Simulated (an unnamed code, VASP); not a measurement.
# Hf (Hafnium) in two plane-wave programs, part 2 of 2

Aim: how closely do two programs agree when they are given the same cell, functional and k mesh? The structure shown is the end of the unnamed-code relaxation below.

VASP 6.6.1 and the unnamed code.

So far. Step 3 (VASP: single point, PBEsol, pair 1): The run ends at a pressure of 1.41 GPa.

## (6) VASP: single point, PBEsol, pair 2

Level of this step: PBEsol; plane waves and PAW (Hf_pv) (VASP).

The same cell, functional, mesh and smearing now go to VASP, with its own data sets.

Contents of INCAR:

```
SYSTEM = Hf
PREC = Accurate
ENCUT = 500
EDIFF = 1E-06
NELM = 120
ISMEAR = 1
SIGMA = 0.2
LREAL = .FALSE.
ALGO = Normal
GGA = PS
NBANDS = 16
LASPH = .TRUE.
LORBIT = 11
LWAVE = .FALSE.
LCHARG = .FALSE.
ISIF = 2
GGA_COMPAT = .FALSE.
KPAR = 2
```

Contents of POSCAR:

```
Hf
1.0
    3.1784377277      0.0000000000      0.0000000000
   -1.5892188639      2.7526078166      0.0000000000
    0.0000000000      0.0000000000      4.8954722895
Hf
2
Direct
    0.3333333352      0.6666666686      0.2500000000
    0.6666666686      0.3333333352      0.7500000000
```

Contents of KPOINTS:

```
Automatic mesh
0
Gamma
15 15 8
0 0 0
```

The projector-augmented-wave data sets are Hf_pv (PBE family, release 64).

The run is started by

```
$ mpirun -np 2 vasp_std
```

Numbers of over 12 decimals in the logs are rounded to 6 here.

What it wrote:

```text
[banner, memory and clock lines left out]
running    2 mpi-ranks, on    1 nodes
[...]
[... a notice as in an earlier step ...]

 LDA part: xc-table for (Slater+PW92), standard interpolation
 POSCAR, INCAR and KPOINTS ok, starting setup
[...]
entering main loop
       N       E                     dE             d eps       ncg     rms          rms(c)
DAV:   1     0.454469015799E+02    0.45447E+02   -0.11364E+04  4368   0.116E+03
DAV:   2    -0.201971905130E+02   -0.65644E+02   -0.64249E+02  5720   0.248E+02
DAV:   3    -0.217347960319E+02   -0.15376E+01   -0.15252E+01  5736   0.263E+01
DAV:   4    -0.217462136953E+02   -0.11418E-01   -0.11417E-01  5272   0.278E+00
[...]
DAV:  10    -0.209974686449E+02    0.97729E-05   -0.48123E-05  5096   0.497E-02    0.200E-01
DAV:  11    -0.209974697839E+02   -0.11390E-05   -0.47722E-06  5472   0.156E-02    0.109E-02
DAV:  12    -0.209974698618E+02   -0.77958E-07   -0.39064E-07  3024   0.449E-03
   1 F= -.20997470E+02 E0= -.20999342E+02  d E =0.561569E-02
```

OUTCAR, selected parts (step 6):

```text
  Total       -0.0959466     -0.0959466      0.8019992      0.0000000     -0.0000000     -0.0000000
  in kB       -3.5891169     -3.5891169     30.0007325      0.0000000     -0.0000000     -0.0000000
  external PRESSURE =       7.6074996 kB  Pullay stress =       0.0000000 kB

 POSITION                                       TOTAL-FORCE (eV/Angst)
 -----------------------------------------------------------------------------------
      0.00000      1.83507      1.22387        -0.000000      0.000000      0.000000
      1.58922      0.91754      3.67160         0.000000     -0.000000      0.000000
 -----------------------------------------------------------------------------------
    total drift:                               -0.000001     -0.000001      0.000000

  FREE ENERGIE OF THE ION-ELECTRON SYSTEM (eV)
  ---------------------------------------------------
  free  energy   TOTEN  =       -20.9974698618 eV

  energy  without entropy=      -21.0030855517  energy(sigma->0) =      -20.99934176

[... 1 part as in an earlier step ...]

[... 2 further parts left out ...]
[key lines of the parts left out:]
E-fermi :   5.0923
```

The run ends at a pressure of 0.76 GPa.

## (7) Differences

What differs besides the data sets and the points named for the pairs above, as far as they apply: the data sets hold 52 valence electrons in the unnamed code (on its PAW soft_1 files) and 20 in VASP. Total energies have different zeros and are not compared.

Compared:

| quantity | unnamed code | VASP | difference |
| --- | --- | --- | --- |
| pressure (GPa) | 1.15 | 0.76 | +0.39 |

## (8) the unnamed code: relaxation, PBEsol

This run makes the geometry at which the two programs are then compared. The cell compared in this pair holds 43.02 Å³, against 42.83 Å³ for the pair before.

The structure compared here is the end of the unnamed-code relaxation.

Contents of input.yaml:

```yaml
crystal:
  lattice:
    - [3.1604220834, 0.0, 0.0]
    - [-1.5802110417, 2.7370058109, 0.0]
    - [0.0, 0.0, 4.9454260884]
  atoms:
    - { symbol: Hf, position: [0.3333333333, 0.6666666667, 0.25] }
    - { symbol: Hf, position: [0.6666666667, 0.3333333333, 0.75] }
kpoints:
  mp_grid: { grid: [15, 15, 8] }
hamiltonian:
  xc: pbesol
  pseudopotentials: { kind: paw, paw: { folder: soft_1 }, xc_functional: pbe }
scf:
  occupations: { method: methfessel_paxton, width: 0.2 }
output:
  forces: true
  stress: true
  eigenvalues: true
relax:
  adjacent_minimum: "off"
  f_tol: 0.001
  max_steps: 60
  cell: { stress_tol: 0.01, fix: [c, angles] }
```

The run is started by

```
$ dft run input.yaml --threads 4 --pin off --max-ram 10240MiB --backend cpu --events-out ev --progress --plain --runs-dir out
```

What it wrote:

```text
[...]
Crystal: 2 atoms, lattice volume = 42.778 Å³
Basis set: ecut = 420 eV, 845 PW (Γ), exchange–correlation on 48×48×72 points (8 copies of the dense FFT grid, shifted against one another)
Bands: 32, of which v1, the nominal top of the filled ones, is band 26 counted from 1 (25 counted from 0)
Symmetry: 8 space group operations
k-points: 320 of 1800
[...]
k-point 319: bands = [... 22 lower, 15.2539, 15.2539, 17.7858, 17.7858, 20.0761, 20.0761, 21.4494, 21.4494, ... 2 higher]
--- Relaxed structure (3 steps of the walk, 2 accepted, 1 SCFs on fresh bases) ---
[...]
cell:  # Å, volume = 43.0206 Å³
    - [3.169355, -4.080299658082141e-19, 0]
    - [-1.584677, 2.744742, 0]
    - [0, 0, 4.9454260884]
  atoms:
    - { symbol: Hf, position: [0.333333, 0.666667, 0.25] }
    - { symbol: Hf, position: [0.666667, 0.333333, 0.75] }
[key lines of the parts left out:]
SCF converged after 7 iterations
Free energy (F): -31197.602248 eV
Fermi energy:    18.820247 eV
P = ⅓ Tr σ = 0.5524 GPa (5.524 kbar)
```

The job ended after 57 s (4 threads of Intel Xeon at 2.50GHz (Skylake/Cascade Lake), shared host; peak memory 0.67 GiB).

## (9) VASP: single point, PBEsol, pair 3

The same cell, functional, mesh and smearing now go to VASP, with its own data sets.

INCAR is that of step 6.

Contents of POSCAR:

```
Hf
1.0
    3.1693545998      0.0000000000      0.0000000000
   -1.5846772999      2.7447415971      0.0000000000
    0.0000000000      0.0000000000      4.9454260884
Hf
2
Direct
    0.3333333325      0.6666666659      0.2500000000
    0.6666666659      0.3333333325      0.7500000000
```

KPOINTS is that of step 6.

The run is started by

```
$ mpirun -np 2 vasp_std
```

What it wrote:

```text
[... set-up lines as in an earlier step ...]
 entering main loop
       N       E                     dE             d eps       ncg     rms          rms(c)
DAV:   1     0.465448302708E+02    0.46545E+02   -0.11391E+04  4328   0.116E+03
DAV:   2    -0.201878996412E+02   -0.66733E+02   -0.65308E+02  5688   0.250E+02
DAV:   3    -0.217445962624E+02   -0.15567E+01   -0.15480E+01  5776   0.264E+01
DAV:   4    -0.217562927033E+02   -0.11696E-01   -0.11694E-01  5264   0.281E+00
[...]
DAV:  10    -0.210037650682E+02    0.94678E-05   -0.47147E-05  5152   0.493E-02    0.202E-01
DAV:  11    -0.210037661824E+02   -0.11142E-05   -0.47260E-06  5456   0.156E-02    0.118E-02
DAV:  12    -0.210037662669E+02   -0.84478E-07   -0.39350E-07  3024   0.454E-03
   1 F= -.21003766E+02 E0= -.21005325E+02  d E =0.467623E-02
```

Hardware: 2 MPI ranks of Intel Xeon 6975P-C (Granite Rapids), shared host.

Parts of OUTCAR (step 9):

```text
  Total       -0.0953619     -0.0953619      0.3267230     -0.0000000      0.0000000      0.0000000
  in kB       -3.5514818     -3.5514818     12.1678632     -0.0000000      0.0000000      0.0000000
  external PRESSURE =       1.6882999 kB  Pullay stress =       0.0000000 kB

 POSITION                                       TOTAL-FORCE (eV/Angst)
 -----------------------------------------------------------------------------------
     -0.00000      1.82983      1.23636         0.000000      0.000000     -0.000000
      1.58468      0.91491      3.70907        -0.000000     -0.000000      0.000000
 -----------------------------------------------------------------------------------
    total drift:                                0.000001      0.000001     -0.000000

  FREE ENERGIE OF THE ION-ELECTRON SYSTEM (eV)
  ---------------------------------------------------
  free  energy   TOTEN  =       -21.0037662669 eV

  energy  without entropy=      -21.0084425012  energy(sigma->0) =      -21.00532501

[... 1 part as in an earlier step ...]

[... 2 further parts left out ...]
[key lines of the parts left out:]
E-fermi :   5.0535
```

The run ends at a pressure of 0.17 GPa.

## (10) Side by side

What differs besides the data sets and the points named for the pairs above, as far as they apply: the data sets hold 52 valence electrons in the unnamed code (on its PAW soft_1 files) and 20 in VASP. Total energies have different zeros and are not compared.

The two programs side by side:

| quantity | unnamed code | VASP | difference |
| --- | --- | --- | --- |
| pressure (GPa) | 0.55 | 0.17 | +0.38 |

## (11) Results

```yaml
difference_in_pressure_single_point_pbesol_pair_1: 0.37 GPa
difference_in_pressure_single_point_pbesol_pair_2: 0.39 GPa
difference_in_pressure_single_point_pbesol_pair_3: 0.38 GPa
```

What this shows: The difference in pressure is 0.39 GPa (single point, PBEsol, pair 2), within the 1 GPa picked in this series as the mark of a large difference. The data sets hold unlike numbers of valence electrons (52 in the unnamed code and 20 in VASP), so part of the differences may come from the potentials. 3 further pairs of this series are not shown here. How closely two codes agree says nothing of how well the functional describes the real material.

[Lines on the potential files, build, host, timing and source positions are cut from VASP's logs without a mark.]

[Logs are printed without paths, hosts, clocks, repeated set-up lines and the standing remarks that a program may print on its own settings, such as how far it seeks lower states.]

[Hosts, paths, dates, database ids (printed as entryN), source tags and the programs' standing remarks are cut or masked in the printed files.]

[VASP runs that did not converge can be left out without a line of their own.]
